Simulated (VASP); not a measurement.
# Mg2Ti (R32) in VASP: settings compared, part 2 of 2

VASP 6.6.1. The steps go on from the part before.

## Step 3: Single point, PBE

run.py reads:

```python
from ase.calculators.vasp import Vasp
from ase.dft.bandgap import bandgap
from ase.spacegroup import crystal

atoms = crystal(
    ['Ti', 'Mg', 'Mg'],
    basis=[[0.3333333333, 0.6666666667, 0.8342436667], [0.668516, 0.0, 0.0], [0.6666666667, 0.3333333333, 0.8333333333]],
    spacegroup=155,
    setting=1,
    cellpar=[5.29404832, 5.29404832, 15.41397901, 90.0, 90.0, 120.0],
    primitive_cell=True,
)
calc = Vasp(
    directory='calc',
    xc='pbe',
    pp='PBE',
    setups='recommended',
    pp_version='54',
    prec='Accurate',
    encut=520,
    ediff=1e-06,
    ismear=0,
    sigma=0.05,
    lreal=False,
    lasph=True,
    nelm=100,
    algo='Normal',
    isif=2,
    lwave=False,
    lcharg=True,
    lelf=True,
    lvhar=True,
    kpts=[6, 6, 6],
    gamma=True,
)
atoms.calc = calc

print('energy (eV):', atoms.get_potential_energy())
print('free energy (eV):', atoms.get_potential_energy(force_consistent=True))
print('forces (eV/A):')
print(atoms.get_forces())
print('stress (eV/A^3, Voigt):', atoms.get_stress())
print('Fermi level (eV):', calc.get_fermi_level())
gap, top, bottom = bandgap(calc)
print('band gap (eV):', gap, 'from (spin, k, band)', top, 'to', bottom)
```

Potentials or basis: VASP PAW PBE potentials, release 54 (Mg, Ti_sv).

The run is started by

```bash
> python run.py
```

The program printed:

```text
energy (eV): -20.24597781
free energy (eV): -20.25475908
forces (eV/A):
[[-0.00445234 -0.00771168 -0.        ]
 [ 0.          0.         -0.34000316]
 [-0.00445234  0.00771168 -0.        ]
 [ 0.         -0.         -0.        ]
 [-0.         -0.          0.34000316]
 [ 0.00890468 -0.         -0.        ]]
stress (eV/A^3, Voigt): [ 0.0100002   0.0100002   0.00348953 -0.         -0.          0.        ]
Fermi level (eV): 3.99317369
band gap (eV): 0.0 from (spin, k, band) (None, None, None) to (None, None, None)
```

OUTCAR:

```text
ENCUT = 520.000000
   EDIFF = 1.00e-06
   GGA = PE
   PREC = Accurate
   ISIF = 2
   ISMEAR = 0
   NELM = 100
[... 796 lines left out ...]
      0.89213      1.52826      5.13799         0.008905     -0.000000     -0.000000
     -0.00000      0.00000      2.58303         0.000000      0.000000     -0.340003
      0.00000     -0.00000     12.83095        -0.000000     -0.000000      0.340003
 -----------------------------------------------------------------------------------
    total drift:                               -0.000000      0.000000     -0.000000

  FREE ENERGIE OF THE ION-ELECTRON SYSTEM (eV)
  ---------------------------------------------------
  free  energy   TOTEN  =       -20.2547590827 eV

  energy  without entropy=      -20.2371965381  energy(sigma->0) =      -20.24597781
```

INCAR:

```text
ENCUT = 520.000000
SIGMA = 0.050000
EDIFF = 1.00e-06
ALGO = Normal
GGA = PE
PREC = Accurate
ISIF = 2
ISMEAR = 0
NELM = 100
LASPH = .TRUE.
LCHARG = .TRUE.
LELF = .TRUE.
LVHAR = .TRUE.
LWAVE = .FALSE.
LREAL = .FALSE.
```

It took 57 s on 1 thread of Intel Xeon 6975P-C (Granite Rapids), shared host; peak memory 0.35 GiB.

Results:

```
Free energy            : -20.2548 eV
Pressure               : -1.3 GPa
Largest force          : 0.340 eV/Å
Band gap on the k mesh : none (metal or under the smearing width)
```

Forces on the atoms (eV/Å):
```
Mg  -0.004 -0.008  0.000
Ti   0.000  0.000 -0.340
Mg  -0.004  0.008  0.000
Mg   0.000  0.000  0.000
Ti   0.000  0.000  0.340
Mg   0.009  0.000  0.000
```

Stress tensor (GPa, compression positive):
```
-1.60  0.00  0.00
 0.00 -1.60  0.00
 0.00  0.00 -0.56
```

Levels at points of the mesh, in eV from the Fermi level:
| k point | band 14 | band 15 | band 16 | band 17 | band 18 | band 19 |
| --- | --- | --- | --- | --- | --- | --- |
| (0.00, 0.00, 0.00) | -0.30 | -0.30 | 0.13 | 0.14 | 0.14 | 0.68 |
| (0.50, 0.00, 0.00) | -0.71 | -0.45 | -0.20 | -0.12 | 0.32 | 0.50 |
| (0.50, 0.50, 0.00) | -1.20 | -0.32 | -0.02 | 0.00 | 0.18 | 1.41 |
| (0.50, 0.50, 0.50) | -0.41 | -0.15 | -0.15 | 0.00 | 0.00 | 1.04 |

## Step 4: Electrostatic potential, MS2

INCAR reads:

```
SYSTEM = Mg2Ti
ALGO = Normal ; EDIFF = 1E-6
ENCUT = 500 ; ISIF = 2
ISMEAR = 1 ; LASPH = .True.
LCHARG = .True. ; LMIXTAU = .True.
LREAL = .False. ; LVHAR = .True.
LWAVE = .False. ; METAGGA = MS2
NELM = 60 ; PREC = Accurate
SIGMA = 0.2
```

KPOINTS reads:

```
k-points
0
Gamma
  6 6 6
  0 0 0
```

POSCAR reads:

```
Mg2Ti
1.0
    2.6470241620      1.5282601125      5.1379930041
   -2.6470241620      1.5282601125      5.1379930041
    0.0000000000     -3.0565202250      5.1379930041
Ti Mg
2 4
Direct
    0.1675770000      0.1675770000      0.1675770000
    0.8324230000      0.8324230000      0.8324230000
    0.6685160000      0.3314840000      0.0000000000
    0.5000000000      0.5000000000      0.5000000000
    0.0000000000      0.6685160000      0.3314840000
    0.3314840000      0.0000000000      0.6685160000
```

Potentials or basis: VASP PAW PBE potentials, release 54 (Ti, Mg).

The run is started by

```bash
> cat potpaw_PBE.54/Ti/POTCAR potpaw_PBE.54/Mg/POTCAR > POTCAR
> mpirun -np 1 vasp_std > vasp.out
```

It took 2.8 min on 1 thread of Intel Xeon 6975P-C (Granite Rapids), shared host; peak memory 0.38 GiB.

It converged, with:

```yaml
Free_energy: -43.4858 eV
Pressure: -2.6 GPa
Largest_force: 0.350 eV/Å
Band_gap_on_the_k_mesh: none (metal or under the smearing width)
```

Forces in eV/Å, atoms in the order of the input:
```
Ti   0.000  0.000 -0.350
Ti   0.000  0.000  0.350
Mg  -0.002  0.000  0.000
Mg   0.000  0.000  0.000
Mg   0.001 -0.002  0.000
Mg   0.001  0.002  0.000
```

Stress tensor (GPa, compression positive):
```
-2.75  0.00  0.00
 0.00 -2.75  0.00
 0.00  0.00 -2.15
```

Levels at points of the mesh, in eV from the Fermi level:
```tsv
k point	band 5	band 6	band 7	band 8	band 9	band 10	band 11	band 12
(0.00, 0.00, 0.00)	-0.86	-0.29	-0.29	0.11	0.12	0.12	0.72	0.73
(0.50, 0.00, 0.00)	-1.38	-0.75	-0.46	-0.21	-0.10	0.24	0.50	1.62
(0.50, 0.50, 0.00)	-1.77	-1.24	-0.31	-0.01	0.00	0.19	1.46	1.51
(0.50, 0.50, 0.50)	-0.45	-0.42	-0.18	-0.18	0.01	0.01	1.07	1.07
```

Caveat: the PAW data sets were made with another functional, which shifts forces and pressure a little.

## Step 5: For comparison

An earlier run on the cell as given: functional PBE; potentials or basis VASP PAW PBE potentials, release 64 (Ti_sv, Mg); cutoff 520 eV; k mesh 6 × 6 × 6; occupations fermi-dirac, width 0.05 eV; no spin polarisation.

- Pressure: -1.2 GPa
- Largest force: 0.333 eV/Å
- Band gap on the k mesh: none (metal or under the smearing width)

## Step 6: Summary

```tsv
task	level	potentials or basis	cutoff (eV)	smearing	gap on the mesh (eV)	pressure (GPa)	largest force (eV/Å)
single point	PBE	VASP PAW PBE potentials, release 54 (Ti_sv, Mg)	520	gaussian 0.05 eV	none	-1.3	0.34
single point	PBE	VASP PAW PBE potentials, release 54 (Mg, Ti_sv)	520	gaussian 0.05 eV	none	-1.3	0.34
electrostatic potential	MS2	VASP PAW PBE potentials, release 54 (Ti, Mg)	500	methfessel-paxton 0.2 eV	none	-2.6	0.35
single point	PBE	VASP PAW PBE potentials, release 64 (Ti_sv, Mg)	520	fermi-dirac 0.05 eV	none	-1.2	0.33
```

Alike in all rows: no spin polarisation; cell as given; k mesh 6 × 6 × 6.

Caveats: the PAW data sets were made with another functional, which shifts forces and pressure a little (some runs).

Total energies depend on the potentials used, so only differences within one code and one set of settings carry meaning.
